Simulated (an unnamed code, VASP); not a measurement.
# BeS: VASP beside the unnamed code, part 2 of 2

Aim: how closely do two programs agree when they are given the same cell, functional and k mesh? The cell is taken from a series of VASP runs on this material, whose earlier steps may have relaxed, scaled or displaced it; both programs get it as it stands.

VASP 6.6.1 and the unnamed code.

So far. Step 3 (VASP: band structure, PBE): The run ends at a pressure of 0.38 GPa.

## (7) VASP: band structure, r2SCAN

Level of this step: r2SCAN; plane waves and PAW (S, Be) (VASP).

The same cell, functional, mesh and smearing now go to VASP, with its own data sets and cutoff.

Input file INCAR:

```
SYSTEM = BeS
PREC = Accurate
ENCUT = 350
EDIFF = 1E-06
NELM = 100
ISMEAR = 0
SIGMA = 0.03
LREAL = .FALSE.
ALGO = Normal
METAGGA = R2SCAN
LASPH = .TRUE.
NBANDS = 16
LORBIT = 11
LWAVE = .FALSE.
LCHARG = .FALSE.
KPAR = 4
```

Input file POSCAR:

```
BeS
1.0
    0.0000000000      2.4351516489      2.4351516489
    2.4351516489      0.0000000000      2.4351516489
    2.4351516489      2.4351516489      0.0000000000
S Be
1 1
Direct
    0.2500000000      0.2500000000      0.2500000000
    0.0000000000      0.0000000000      0.0000000000
```

Input file KPOINTS:

```
Automatic mesh
0
Gamma
8 8 8
0 0 0
```

Input file KPOINTS_OPT:

```
Line mode
10
Line-mode
Reciprocal
  0.00000000   0.00000000   0.00000000 GAMMA
  0.50000000   0.00000000   0.50000000 X

  0.50000000   0.00000000   0.50000000 X
  0.50000000   0.25000000   0.75000000 W

  0.50000000   0.25000000   0.75000000 W
  0.37500000   0.37500000   0.75000000 K

  0.37500000   0.37500000   0.75000000 K
  0.00000000   0.00000000   0.00000000 GAMMA

  0.00000000   0.00000000   0.00000000 GAMMA
  0.50000000   0.50000000   0.50000000 L

  0.50000000   0.50000000   0.50000000 L
  0.62500000   0.25000000   0.62500000 U

  0.62500000   0.25000000   0.62500000 U
  0.50000000   0.25000000   0.75000000 W

  0.50000000   0.25000000   0.75000000 W
  0.50000000   0.50000000   0.50000000 L

  0.50000000   0.50000000   0.50000000 L
  0.37500000   0.37500000   0.75000000 K

  0.62500000   0.25000000   0.62500000 U
  0.50000000   0.00000000   0.50000000 X
```

Potentials, in the order of the species: S and Be (PBE family, release 64).

The run is started by

```bash
> mpirun -np 4 vasp_std
```

Numbers of over 12 decimals in the logs are rounded to 6 here.

The log of the run:

```text
[banner, memory and clock lines left out]
running    4 mpi-ranks, on    1 nodes
[...]
|                                                                             |
|               ----> ADVICE to this user running VASP <----                  |
|                                                                             |
|     You enforced a specific xc type in the INCAR file but a different       |
|     [... a line on the potential file left out ...]
|     I HOPE YOU KNOW WHAT YOU ARE DOING!                                     |
|                                                                             |

 LDA part: xc-table for (None), standard interpolation
 POSCAR, INCAR and KPOINTS ok, starting setup
[...]
entering main loop
       N       E                     dE             d eps       ncg     rms          rms(c)
DAV:   1     0.785351759691E+01    0.78535E+01   -0.29722E+03   944   0.322E+02
DAV:   2    -0.156447898058E+02   -0.23498E+02   -0.22745E+02  1272   0.833E+01
[...]
DAV:  10    -0.147842300068E+02   -0.76228E-04   -0.86761E-05  1040   0.561E-02    0.652E-02
DAV:  11    -0.147842317454E+02   -0.17386E-05   -0.39944E-06  1264   0.737E-03    0.265E-02
DAV:  12    -0.147842326354E+02   -0.89001E-06   -0.16508E-07   688   0.220E-03
   1 F= -.14784233E+02 E0= -.14784233E+02  d E =-.254072E-31
 Start KPOINTS_OPT (optional k-point list driver)
k-point batch [1-29\100]
       N       E                     dE             ncg
DAV:   1     0.335602557879E+03   -0.69058E+04      936
DAV:   2    -0.345156931182E+03   -0.68076E+03     1264
DAV:   3    -0.365864909621E+03   -0.20708E+02     1152
DAV:   4    -0.365941639496E+03   -0.76730E-01     1232
DAV:   5    -0.365942108020E+03   -0.46852E-03     1136
DAV:   6    -0.365942111815E+03   -0.37941E-05     1240
DAV:   7    -0.365942111849E+03   -0.34345E-07      944
[...]
k-point batch [88-100\100]
       N       E                     dE             ncg
DAV:   1     0.411577329917E+04   -0.35273E+04      416
DAV:   2     0.382000187274E+04   -0.29577E+03      568
DAV:   3     0.381186141802E+04   -0.81405E+01      528
DAV:   4     0.381182749526E+04   -0.33923E-01      536
DAV:   5     0.381182725980E+04   -0.23546E-03      544
DAV:   6     0.381182725770E+04   -0.21011E-05      528
DAV:   7     0.381182725768E+04   -0.20247E-07      496
```

Hardware: 4 MPI ranks of Intel Xeon 6975P-C (Granite Rapids), shared host.

Parts of OUTCAR (step 7):

```text
  Total        0.0329738      0.0329738      0.0329738      0.0000000      0.0000000     -0.0000000
  in kB        1.8292463      1.8292463      1.8292463      0.0000000      0.0000000     -0.0000000
  external PRESSURE =       1.8292463 kB  Pullay stress =       0.0000000 kB

 POSITION                                       TOTAL-FORCE (eV/Angst)
 -----------------------------------------------------------------------------------
      1.21758      1.21758      1.21758        -0.000000     -0.000000     -0.000000
      0.00000      0.00000      0.00000         0.000000      0.000000      0.000000
 -----------------------------------------------------------------------------------
    total drift:                               -0.000000     -0.000000     -0.000000

  FREE ENERGIE OF THE ION-ELECTRON SYSTEM (eV)
  ---------------------------------------------------
  free  energy   TOTEN  =       -14.7842326354 eV

  energy  without entropy=      -14.7842326354  energy(sigma->0) =      -14.78423264

[... 2 parts as in an earlier step ...]

[... 1 further part left out ...]
[key lines of the parts left out:]
E-fermi :   4.0779
```

The run ends at a pressure of 0.18 GPa.

## (8) Comparison

What differs besides the data sets and the points named for the pairs above, as far as they apply: VASP keeps PBE cores, the unnamed code makes them for the functional; the cutoff is 500 eV in the unnamed code and 350 eV in VASP. Total energies have different zeros and are not compared.

The two programs side by side:

| quantity | unnamed code | VASP | difference |
| --- | --- | --- | --- |
| pressure (GPa) | -0.10 | 0.18 | -0.28 |
| gap over the path points (eV) | 3.592 | 3.601 | -0.009 |

Levels at points of the path, from each program's valence-band top (eV; 3 filled, then empty):

| k (reciprocal lattice) | unnamed code | VASP |
| --- | --- | --- |
| 0.000 0.000 0.000 | 0.00 0.00 0.00 6.24 6.24 6.24 | 0.00 0.00 0.00 6.27 6.27 6.27 |
| 0.167 0.000 0.167 | -1.54 -0.93 -0.93 5.55 7.84 7.84 | -1.54 -0.93 -0.93 5.57 7.88 7.88 |
| 0.333 0.000 0.333 | -3.93 -2.19 -2.19 4.35 6.10 11.07 | -3.92 -2.18 -2.18 4.37 6.13 11.13 |
| 0.500 0.000 0.500 | -5.13 -2.67 -2.67 3.59 5.37 13.70 | -5.12 -2.67 -2.67 3.60 5.39 13.77 |
| 0.500 0.083 0.583 | -5.02 -2.91 -2.86 4.18 5.86 12.92 | -5.01 -2.91 -2.86 4.19 5.90 12.97 |
| 0.500 0.194 0.694 | -4.56 -3.66 -3.28 6.21 7.73 10.06 | -4.55 -3.66 -3.28 6.23 7.77 10.09 |
| 0.500 0.250 0.750 | -4.36 -3.91 -3.35 6.94 8.68 9.20 | -4.35 -3.91 -3.35 6.96 8.73 9.22 |
| 0.458 0.292 0.750 | -4.48 -3.96 -3.03 6.30 8.24 9.79 | -4.47 -3.96 -3.02 6.32 8.29 9.82 |
| 0.403 0.347 0.750 | -4.63 -4.11 -2.33 5.05 8.06 10.98 | -4.63 -4.11 -2.33 5.07 8.10 11.03 |
| 0.375 0.375 0.750 | -4.66 -4.13 -2.21 4.85 8.04 11.30 | -4.65 -4.13 -2.21 4.87 8.08 11.36 |

Among the levels compared at these points, filled levels agree within 9 meV and empty ones within 70 meV.

## (9) Further runs

Further runs change the set-up of one program: the unnamed code's method, potentials or start, or VASP's data sets, cutoff or form of LDA. The table gives the unnamed code less VASP for each quantity, since a change that brings one quantity closer may part another.

| run | pressure (GPa) | gap over the path points (eV) |
| --- | --- | --- |
| as above | -0.28 | -0.0091 |
| unnamed code's all-electron LAPW method | -0.24 | -0.0095 |

The further unnamed-code run took 4.7 s on 2 threads of Arm Neoverse V1, shared host.

## (10) the unnamed code: dielectric response, LDA

The response to a field tests empty states and converges slowly with the mesh.

The cell is taken from a series of VASP runs on this material, whose earlier steps may have relaxed, scaled or displaced it; both programs get it as it stands.

Input file input.yaml:

```yaml
crystal:
  lattice:
    - [0.0, 2.4351516489, 2.4351516489]
    - [2.4351516489, 0.0, 2.4351516489]
    - [2.4351516489, 2.4351516489, 0.0]
  atoms:
    - { symbol: S, position: [0.25, 0.25, 0.25] }
    - { symbol: Be, position: [0.0, 0.0, 0.0] }
hamiltonian:
  xc: lda
  pseudopotentials: { kind: paw }
kpoints:
  mp_grid: { grid: [10, 10, 10] }
scf:
  occupations: { method: fixed }
dielectric:
  method: response
```

The run is started by

```bash
> dft run input.yaml --threads 2 --pin off --max-ram 4608MiB --backend cpu --events-out ev --progress --plain --runs-dir out
```

The log of the run:

```text
[...]
Crystal: 2 atoms, lattice volume = 28.881 Å³
Basis set: ecut = 420 eV, 537 PW (Γ), exchange–correlation on 48×48×48 points (8 copies of the dense FFT grid, shifted against one another)
Bands: 8, of which v1, the nominal top of the filled ones, is band 4 counted from 1 (3 counted from 0)
Symmetry: 24 space group operations
k-points: 171 of 1000 (irreducible under 4 space group operations, time reversal used)
[...]
site 0:
        -1.59439    0.00000   -0.00000
        -0.00000   -1.59439    0.00000
         0.00000   -0.00000   -1.59439
    site 1:
         1.59439   -0.00000    0.00000
         0.00000    1.59439   -0.00000
        -0.00000    0.00000    1.59439
  Z* charge neutrality: 1.016e-4 e pre-enforcement
  solved inside a basis spanned on kpoints, on 10×10×10 k-points, its susceptibility summed on 14×14×14: ε∞ is read to err by 1.3e-2, Z* by 6.5e-3 e (field_mesh: kpoints solves on kpoints); Z* is corrected for what the basis lacks
[key lines of the parts left out:]
SCF converged after 8 iterations
Free energy (F): -960.001061 eV
Fermi energy:    5.021592 eV
```

It took 11 s on 2 threads of Arm Neoverse V1, shared host; peak memory 0.38 GiB; 22 s of CPU time.

## (11) VASP: dielectric response, LDA

The same cell, functional (in two slightly different forms) and mesh now go to VASP, with its own data sets and cutoff.

Input file INCAR:

```
SYSTEM = BeS
PREC = Accurate
ENCUT = 350
EDIFF = 1E-08
NELM = 100
ISMEAR = 0
SIGMA = 0.01
LREAL = .FALSE.
ALGO = Normal
GGA = CA
NBANDS = 10
LORBIT = 11
LWAVE = .FALSE.
LCHARG = .FALSE.
KPAR = 4
LEPSILON = .TRUE.
LPEAD = .TRUE.
```

POSCAR is that of step 7.

Input file KPOINTS:

```
Automatic mesh
0
Gamma
10 10 10
0 0 0
```

PAW data sets: S and Be (LDA family, release 64).

The run is started by

```bash
> mpirun -np 4 vasp_std
```

The log of the run:

```text
[banner, memory and clock lines left out]
running    4 mpi-ranks, on    1 nodes
[...]
LDA part: xc-table for (Slater(with rela. corr.)+CA(PZ))
 , standard interpolation
 POSCAR, INCAR and KPOINTS ok, starting setup
[...]
entering main loop
       N       E                     dE             d eps       ncg     rms          rms(c)
DAV:   1     0.119957405731E+02    0.11996E+02   -0.31243E+03   948   0.503E+02
DAV:   2    -0.106522204320E+02   -0.22648E+02   -0.21876E+02  1266   0.950E+01
DAV:   3    -0.113519399355E+02   -0.69972E+00   -0.69901E+00  1162   0.180E+01
DAV:   4    -0.113557832170E+02   -0.38433E-02   -0.38429E-02  1192   0.149E+00
[...]
DAV:  11    -0.111231590420E+02   -0.99126E-06   -0.30268E-06  1046   0.103E-02    0.597E-03
DAV:  12    -0.111231590566E+02   -0.14558E-07   -0.69212E-08  1266   0.195E-03    0.211E-03
DAV:  13    -0.111231590566E+02   -0.52239E-10   -0.27504E-08   732   0.779E-04
   1 F= -.11123159E+02 E0= -.11123159E+02  d E =-.157938E-45
[...]
RMM:  11    -0.374621002180E+00    0.11471E-06   -0.12527E-09  5525   0.511E-05    0.131E-05
RMM:  12    -0.374620962697E+00    0.39483E-07    0.23013E-08  3092   0.327E-05    0.221E-06
 change of polarisation eV/A/(eV/A) component  2 :     0.120     0.695     0.084
 dielectric tensor                  component  2 :     0.755     5.351     0.524
 Linear response to external field, progress :
  Direction:   3
       N       E                     dE             d eps       ncg     rms          rms(c)
RMM:   1    -0.386427878668E+00   -0.38643E+00   -0.14217E+00  2054   0.274E+00
RMM:   2    -0.391766351513E+00   -0.53385E-02   -0.45182E-03  2052   0.415E-01    0.136E+00
RMM:   3    -0.360439764571E+00    0.31327E-01   -0.25945E-02  6147   0.748E-01    0.708E-01
RMM:   4    -0.367044943236E+00   -0.66052E-02   -0.10731E-02  7195   0.523E-01    0.195E-01
[...]
RMM:  10    -0.374621123465E+00    0.53543E-06   -0.52055E-09  5917   0.624E-05    0.508E-05
RMM:  11    -0.374621005092E+00    0.11837E-06   -0.12904E-08  5442   0.485E-05    0.135E-05
RMM:  12    -0.374620961285E+00    0.43808E-07   -0.51845E-08  3205   0.339E-05    0.148E-06
 change of polarisation eV/A/(eV/A) component  3 :     0.098     0.138     0.695
 dielectric tensor                  component  3 :     0.615     0.867     5.351
 Born effective charges drift removed
```

Hardware: 4 MPI ranks of Intel Xeon 6975P-C (Granite Rapids), shared host.

OUTCAR, selected parts (step 11):

```text
  Total       -0.7648208     -0.7648208     -0.7648208     -0.0000000     -0.0000000     -0.0000000
  in kB      -42.4289472    -42.4289472    -42.4289472     -0.0000000     -0.0000000     -0.0000000
  external PRESSURE =     -42.4289472 kB  Pullay stress =       0.0000000 kB

 MACROSCOPIC STATIC DIELECTRIC TENSOR (including local field effects in DFT)
 ------------------------------------------------------
           5.351435     0.000000     0.000000
           0.000000     5.351435     0.000000
           0.000000    -0.000000     5.351435
 ------------------------------------------------------

[... 2 parts as in an earlier step ...]

[... 1 further part left out ...]
```

## (12) Side by side

What differs besides the data sets and the points named for the pairs above, as far as they apply: the two LDA forms differ slightly; VASP's response is taken on the typed mesh, the unnamed code refines its own for the field response alone; VASP's log shows a relativistic correction to its local exchange, the unnamed code's none. Total energies have different zeros and are not compared.

Compared:

| quantity | unnamed code | VASP | difference |
| --- | --- | --- | --- |
| ε∞ xx | 5.35 | 5.35 | -0.05 % |
| ε∞ yy | 5.35 | 5.35 | -0.05 % |
| ε∞ zz | 5.35 | 5.35 | -0.05 % |
| Born charge of S1 (mean of the diagonal) (e) | -1.59 | -1.60 | +0.01 |
| Born charge of Be2 (mean of the diagonal) (e) | 1.59 | 1.60 | -0.01 |

## (13) What came out

```
difference in gap over the path points (band structure, PBE)    : -7.0e-4 eV
difference in gap over the path points (band structure, r2SCAN) : -0.0091 eV
difference in ε∞ xx (dielectric response, LDA)                  : -0.053 %
```

The difference in gap over the path points is -0.0091 eV (band structure, r2SCAN), within the 0.08 eV picked in this series as the mark of a large difference. Band structure, PBE, the unnamed code's all-electron LAPW method: the difference in pressure goes from -0.049 to -0.070 GPa; the difference in gap over the path points goes from -7.0e-4 to 4.0e-4 eV. For band structure, r2SCAN, no further run moves any of the tabulated differences by more than a quarter of its size. 2 further runs of this series are not shown here. Such differences can come from data sets, numerical settings and the points named under the comparisons, not from the functional's error against experiment.

[Lines on the potential files, build, host, timing and source positions are cut from VASP's logs without a mark.]

[Logs are printed without paths, hosts, clocks, repeated set-up lines and the standing remarks that a program may print on its own settings, such as how far it seeks lower states.]

[Hosts, paths, dates, database ids (printed as entryN), source tags and the programs' standing remarks are cut or masked in the printed files.]
